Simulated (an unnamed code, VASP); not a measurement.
# VPt3 in two plane-wave programs, part 2 of 2

Aim: how closely do two programs agree when they are given the same cell, functional and k mesh?

VASP 6.6.1 and the unnamed code.

So far: The structure; VASP: relaxation of cell and atoms, PBEsol.

### Step 3. The unnamed code: relaxation of cell and atoms, PBEsol

Level of this step: the unnamed code beside VASP: Kohn-Sham DFT, plane waves, PBEsol (unnamed code).

The unnamed code runs on its default PAW (the set named soft_2) files.

The same cell, functional, mesh and smearing now go to the unnamed code, which takes its cutoff from its data sets.

The input, input.yaml:

```yaml
crystal:
  lattice:
    - [3.879, 0.0, 0.0]
    - [0.0, 3.879, 0.0]
    - [0.0, 0.0, 3.879]
  atoms:
    - { symbol: V, position: [0.0, 0.0, 0.0], spin: 2.0 }
    - { symbol: Pt, position: [0.0, 0.5, 0.5] }
    - { symbol: Pt, position: [0.5, 0.0, 0.5] }
    - { symbol: Pt, position: [0.5, 0.5, 0.0] }
hamiltonian:
  xc: pbesol
  pseudopotentials: { kind: paw }
magnetization:
  spin_polarized: true
kpoints:
  mp_grid: { grid: [6, 6, 6] }
scf:
  occupations: { method: fermi_dirac, width: 0.05 }
relax:
  f_tol: 0.01
  max_steps: 60
  cell: { stress_tol: 0.05 }
output:
  forces: true
  stress: true
  write_density: true
  write_potential: true
  elf: true
  volumetric_format: npy
```

Command:

```console
> dft run input.yaml --threads 4 --pin off --max-ram 9216MiB --backend cpu --events-out ev --progress --plain --runs-dir out
```

Numbers of over 12 decimals in the logs are rounded to 6 here.

The program printed:

```text
Engine: dft, aarch64-unknown-linux-gnu
Pseudopotentials: kind: paw
Pseudopotential: V, paw, valence charge 13, recommended cutoff 420 eV (normal), V.paw
Pseudopotential: Pt, paw, valence charge 18, recommended cutoff 420 eV (normal), Pt.paw
Functional definition: PBEsol
  exchange = pbesol_x
  correlation = pbesol_c
Crystal: 4 atoms, lattice volume = 58.366 Å³
Basis set: ecut = 420 eV, 1189 PW (Γ), exchange–correlation on 54×54×54 points (8 copies of the dense FFT grid, shifted against one another)
Bands: 42, of which v1, the nominal top of the filled ones, is band 34 counted from 1 (33 counted from 0)
Symmetry: 48 space group operations
Space group: Pm-3m (ITA 221), of the structure as read, at distance tolerance 3.9e-5 Å
Magnetic group: BNS 221.92 (UNI 1594), of the structure as read, at distance tolerance 3.9e-5 Å
k-points: 20 of 216
Non-local potential: V, projectors of the file, l = 0: 3, l = 1: 2, l = 2: 3, l = 3: 1
Non-local potential: Pt, projectors of the file, l = 0: 3, l = 1: 2, l = 2: 2, l = 3: 1
PAW form: soft (Blöchl's): semilocal exchange-correlation on the pseudo side does not see the compensation charge
PAW frozen core: V, regenerated for the run's functional, and the local potential with it (the file was generated under x = pbe(κ = 0.804, μ = 0.219515), c = pbe(β = 0.066725))
PAW frozen core: Pt, regenerated for the run's functional, and the local potential with it (the file was generated under x = pbe(κ = 0.804, μ = 0.219515), c = pbe(β = 0.066725))
PAW one-centre angular grid: V, 590 points (default); XC on 64 Gauss nodes
PAW one-centre angular grid: Pt, 590 points (default); XC on 64 Gauss nodes
Initial density: superposition of atomic densities (chi_scale 0.1, normalization cell, long waves kept (reshape's long-wave potential 0.00 eV rms))
Starting moments: Σ|m| = 2 μB on 1 of 4 sites
Initial wavefunctions: pseudopotential atomic-orbital guess
Functional: x = pbesol(κ = 0.804, μ = 0.123457), c = pbesol(β = 0.046)
SCF iter   1: F=—  HF=-40041.628157 eV  |F-HF|=—  |Δ(HF+E_count)|=         —  Δρ=8.28e-2 (↑8.28e-2 ↓8.02e-2)  dr2=2.33e1  dr2_m=2.45e-2  M=1.813 μB ∫|m|=2.085 μB  β_m=0.30  ethr=3.10e-3  ⟨swp⟩=5.5  Hψ=5335  notcnv=0  defer=4
Mixer restart at iter 1: flushing history
preconditioner: auto → Kerker (q_TF=auto, 2.792 Å⁻¹)  [metal: Δε(μ)=0.009 eV  Ē_g=7.286 eV  σ=0.050 eV  W_gap=0.04  n_scr=18 (ndim 8)  ℏωp=28.8 eV  f_vac=0.000  D(μ)=3.67/eV (n_scr^D=32)]
spin=Collinear: Kerker preconditioning applied to the charge; magnetization (m = ρ↑ − ρ↓) channel mixes plain (no charge-response kernel on spin).
SCF iter   2: F=—  HF=-40039.985423 eV  |F-HF|=—  |Δ(HF+E_count)|=    1.64e0  Δρ=4.92e-2 (↑4.92e-2 ↓4.62e-2)  dr2=8.44e0  dr2_m=1.70e-2  M=1.650 μB ∫|m|=2.093 μB  β_m=0.49  ethr=3.10e-3  ⟨swp⟩=2.0  Hψ=2910  notcnv=0  defer=43
SCF iter   3: F=—  HF=-40038.443989 eV  |F-HF|=—  |Δ(HF+E_count)|=    1.54e0  Δρ=1.43e-2 (↑1.43e-2 ↓1.01e-2)  dr2=1.93e-1  dr2_m=2.23e-2  M=1.386 μB ∫|m|=2.065 μB  β_m=0.72  ethr=3.10e-3  ⟨swp⟩=2.8  Hψ=3045  notcnv=0  defer=43
SCF iter   4: F=—  HF=-40038.550976 eV  |F-HF|=—  |Δ(HF+E_count)|=         —  Δρ=1.50e-2 (↑1.50e-2 ↓4.11e-3)  dr2=9.30e-2  dr2_m=4.24e-2  M=1.251 μB ∫|m|=1.722 μB  β_m=0.72  ethr=2.88e-4  ⟨swp⟩=2.0  Hψ=3104  notcnv=0  defer=45
Mixer restart at iter 4: flushing history
SCF iter   5: F=—  HF=-40038.557314 eV  |F-HF|=—  |Δ(HF+E_count)|=   6.34e-3  Δρ=1.97e-3 (↑1.79e-3 ↓1.97e-3)  dr2=4.04e-3  dr2_m=5.28e-4  M=1.272 μB ∫|m|=1.745 μB  β_m=0.73  ethr=1.39e-4  ⟨swp⟩=2.3  Hψ=3221  notcnv=0  defer=45
SCF iter   6: F=—  HF=-40038.554664 eV  |F-HF|=—  |Δ(HF+E_count)|=   2.65e-3  Δρ=1.75e-3 (↑1.75e-3 ↓7.45e-4)  dr2=2.48e-3  dr2_m=5.09e-4  M=1.266 μB ∫|m|=1.714 μB  β_m=0.83  ethr=6.04e-6  ⟨swp⟩=2.0  Hψ=2943  notcnv=0  defer=45
SCF iter   7: F=—  HF=-40038.554059 eV  |F-HF|=—  |Δ(HF+E_count)|=   6.05e-4  Δρ=1.17e-3 (↑1.17e-3 ↓3.52e-4)  dr2=1.50e-3  dr2_m=1.37e-4  M=1.274 μB ∫|m|=1.720 μB  β_m=0.91  ethr=3.71e-6  ⟨swp⟩=2.0  Hψ=3073  notcnv=0  defer=45
SCF iter   8: F=—  HF=-40038.554263 eV  |F-HF|=—  |Δ(HF+E_count)|=   2.04e-4  Δρ=7.42e-4 (↑7.42e-4 ↓1.80e-4)  dr2=6.59e-4  dr2_m=4.91e-5  M=1.274 μB ∫|m|=1.719 μB  β_m=0.96  ethr=2.24e-6  ⟨swp⟩=1.1  Hψ=1695  notcnv=0  defer=45
SCF iter   9: F=—  HF=-40038.554198 eV  |F-HF|=—  |Δ(HF+E_count)|=   6.52e-5  Δρ=8.16e-5 (↑8.16e-5 ↓5.73e-5)  dr2=8.11e-6  dr2_m=1.27e-6  M=1.272 μB ∫|m|=1.711 μB  β_m=0.95  ethr=9.84e-7  ⟨swp⟩=2.0  Hψ=2278  notcnv=0  defer=45
SCF iter  10: F=—  HF=-40038.554197 eV  |F-HF|=—  |Δ(HF+E_count)|=   8.61e-7  Δρ=3.26e-5 (↑3.26e-5 ↓1.28e-5)  dr2=9.89e-7  dr2_m=1.34e-7  M=1.272 μB ∫|m|=1.710 μB  β_m=0.97  ethr=1.21e-8  ⟨swp⟩=2.0  Hψ=2331  notcnv=0  defer=45
SCF iter  11: F=—  HF=-40038.554197 eV  |F-HF|=—  |Δ(HF+E_count)|=   1.82e-7  Δρ=3.35e-6 (↑2.67e-6 ↓3.35e-6)  dr2=1.31e-8  dr2_m=2.00e-9  M=1.272 μB ∫|m|=1.710 μB  β_m=0.99  ethr=1.48e-9  ⟨swp⟩=2.1  Hψ=2339  notcnv=0  defer=45
SCF iter  12: F=-40038.554197 eV  HF=-40038.554197 eV  |F-HF|=3.64e-11  |Δ(HF+E_count)|=   1.56e-9  Δρ=5.72e-7 (↑5.72e-7 ↓5.03e-7)  dr2=2.24e-10  dr2_m=8.67e-11  M=1.272 μB ∫|m|=1.710 μB  ethr=1.95e-11  ⟨swp⟩=4.3  Hψ=8104  notcnv=0
SCF 1 converged in 12 iterations: F = -40038.554197 eV  dr2 = 2.24e-10
  greatest PAW one-centre occupation: 1.000 electrons in one spin orbital (limit 2), on the Pt atom at site 1 (counted from 0), in its partial waves of l = 0
relax step   1: F+E_penalty+E_count = -40038.55419721 eV  Δ(F+E_penalty+E_count) = +0.000e0 eV  max|allowed force component| = 3.660e-28 eV/Å  Δτ_max = 0.0000 Å  P = -1.966 GPa  Ω = 58.366 Å³  (12 SCF iters, dr2 threshold 1.00e-7 eV, accepted)
[...]
relax step   2: F+E_penalty+E_count = -40038.55158293 eV  Δ(F+E_penalty+E_count) = +2.614e-3 eV  max|allowed force component| = 1.466e-29 eV/Å  Δτ_max = 0.0000 Å  P = +2.999 GPa  Ω = 57.325 Å³  energy of the carried Pulay correction = +4.484e-4 eV  (9 SCF iters, dr2 threshold 4.00e-7 eV, rejected (line search))
[...]
relax step   3: F+E_penalty+E_count = -40038.55700857 eV  Δ(F+E_penalty+E_count) = -2.811e-3 eV  max|allowed force component| = 1.256e-29 eV/Å  Δτ_max = 0.0000 Å  P = -0.044 GPa  Ω = 57.949 Å³  energy of the carried Pulay correction = +1.785e-4 eV  (11 SCF iters, accepted)
[...]
relax step   4: F+E_penalty+E_count = -40038.55687883 eV  Δ(F+E_penalty+E_count) = +1.297e-4 eV  max|allowed force component| = 2.215e-29 eV/Å  Δτ_max = 0.0000 Å  P = -0.044 GPa  Ω = 57.949 Å³  stress off target by 4.38e-2 GPa  SCF on the basis re-selected at this cell (its energy is not comparable with the rows above)  (7 SCF iters)
basis re-selected at this cell: Δ(F+E_penalty+E_count) = +1.297e-4 eV, ΔP = -0.000 GPa vs the last step (what re-selecting the basis moved, of the pressure what is left beyond the Pulay correction that the steps carried, after the strain that the cell walked since its last selection, with what the two solves' SCF thresholds leave and, on support functions, any second-order correction that the steps lacked; it is no m [...]
SCF converged after 7 iterations
Magnetization: 1.2725 μB (34.1362 up, 32.8638 down)
Absolute magnetization: 1.6964 μB (∫|ρ↑−ρ↓|, with the PAW one-centre terms)
Spin contamination: 0.1173 ħ² per cell (⟨S²⟩ above its minimum at these occupations)
Per-site moments (μB) at R_I (Å): [(1.347433, 1.128733), (-0.062684, 1.128733), (-0.062684, 1.128733), (-0.062684, 1.128733)]
Free energy (F): -40038.556879 eV
Harris-Foulkes:  -40038.556879 eV  (|F-HF|=2.91e-11)
Internal energy: -40038.517110 eV  (E = F + TS)
E sigma→0 (E₀):  -40038.536994 eV
Entropy (-TS):   -0.039769 eV (-9.942 meV/atom)
Fermi energy:    22.518590 eV
--- Per-component energies (eV) ---
  E_band       = -539.054767
  E_kinetic    = 2251.157751
  E_local      = -5299.347545  (includes V_loc(G=0)·N_el)
  E_nonlocal   = 561.981233
  E_hartree    = 2046.051466
  E_xc         = -912.799121
  E_vxc        = -1075.102592  (∫ρ·V_xc dr)
  E_paw        = -29034.750680  (= ΣΔE_a)
  E_vpaw       = -1069.847329  (= ΣTr[D̂ρ^β])
  E_aug_tail   = 0.000759  (compensation charges beyond the density's cutoff)
  E_ewald      = -9651.821595
  E_core_change = 1.010623  (= ΣΔE_core)
  E_smearing   = -0.039769  (= −TS)
  E_closure    = 0.000000  (closes the sum)
  Σ components = -40038.556879   (vs F -40038.556879, Δ=0.00e0)
--- Forces (eV/Å), atoms counted from 1 ---
  atom   1  V      0.00000000     0.00000000     0.00000000
  atom   2  Pt     0.00000000    -0.00000000     0.00000000
  atom   3  Pt     0.00000000     0.00000000     0.00000000
  atom   4  Pt    -0.00000000    -0.00000000    -0.00000000
  max |Σ_I F_I| component: 2.92e-29 eV/Å
--- Stress (GPa, compression-positive) ---
       -0.043795       0.000000       0.000000
        0.000000      -0.043795       0.000000
        0.000000       0.000000      -0.043795
  P = ⅓ Tr σ = -0.0438 GPa (-0.438 kbar)
--- Band table (eV; the first three rows and the last of 40) ---
  k-point 0 ↑: bands = [... 30 lower, 22.8532, 22.8532, 23.2975, 23.2975, 23.9077, 23.9077, 23.9077, 24.1624, ... 4 higher]
  k-point 1 ↑: bands = [... 30 lower, 21.9621, 22.5356, 22.8542, 23.1427, 23.1645, 23.1850, 23.1850, 23.9056, ... 4 higher]
  k-point 2 ↑: bands = [... 30 lower, 20.8649, 21.3408, 22.3426, 22.3426, 22.5206, 22.8562, 22.8581, 23.9021, ... 4 higher]
  k-point 19 ↓: bands = [... 30 lower, 21.9946, 21.9946, 22.3260, 22.3260, 22.3260, 24.0435, 24.0435, 24.0435, ... 4 higher]
--- Relaxed structure (3 steps of the walk, 2 accepted, 1 SCFs on fresh bases) ---
  F+E_penalty+E_count = -40038.55687883 eV   max|allowed force component| = 2.215e-29 eV/Å   (the final SCF, on the basis selected at the relaxed cell)
  cell:  # Å, volume = 57.9491 Å³
    - [3.869744, 0, 0.0]
    - [0, 3.869744, 0.0]
    - [0.0, 0.0, 3.869744]
  atoms:
    - { symbol: V, position: [0, 0, 0.0] }
    - { symbol: Pt, position: [0, 0.5, 0.5] }
    - { symbol: Pt, position: [0.5, 0, 0.5] }
    - { symbol: Pt, position: [0.5, 0.5, 0] }
```

Wall time 8.5 s (4 threads of Arm Neoverse V1, shared host); peak memory 0.41 GiB.

### Step 4. Comparison

Known differences besides the PAW data sets themselves: both relaxations stop at a tolerance, which leaves soft axes loose, and VASP keeps its plane-wave basis; the data sets hold 67 valence electrons in the unnamed code (default PAW (the set named soft_2) files) and 43 in VASP; the cutoff is 420 eV in the unnamed code and 520 eV in VASP; the unnamed code makes its cores anew for this functional, VASP keeps those of its PBE data sets; the unnamed code adds a Pulay correction to the stress that steers its cell, VASP none; site moments are counted in spheres of each program's own size. Total energies have different zeros and are not compared.

Both answers:

```csv
quantity,unnamed code,VASP,difference
volume (Å³),57.95,57.89,+0.10 %
"edge a after relaxation, in the typed setting (Å)",3.870,3.869,+0.03 %
total moment (μB),1.27,1.27,0.00
moment on V1 (μB),1.35,1.37,-0.02
moment on Pt2 (μB),-0.06,-0.07,+0.01
moment on Pt3 (μB),-0.06,-0.07,+0.01
moment on Pt4 (μB),-0.06,-0.07,+0.01
```

The walks stopped with -0.04 GPa left in the unnamed code and 0.03 GPa in VASP; each walk ends within a tolerance, so the volume difference is uncertain by about these residues over the bulk modulus, most in soft cells.

### Step 5. Summary of results

* difference in volume (relaxation of cell and atoms, PBEsol): 0.098 %

What this shows: The difference in volume is 0.098 % (relaxation of cell and atoms, PBEsol), within the 1.2 % picked in this series as the mark of a large difference, as far as the stopping tolerances let one tell. How closely two codes agree says nothing of how well the functional describes the real material.

[Lines on the potential files, build, host, timing and source positions are cut from VASP's logs without a mark.]

[Logs are printed without paths, hosts, clocks, repeated set-up lines and the standing remarks that a program may print on its own settings, such as how far it seeks lower states.]

[Hosts, paths, dates, database ids (printed as entryN), source tags and the programs' standing remarks are cut or masked in the printed files.]
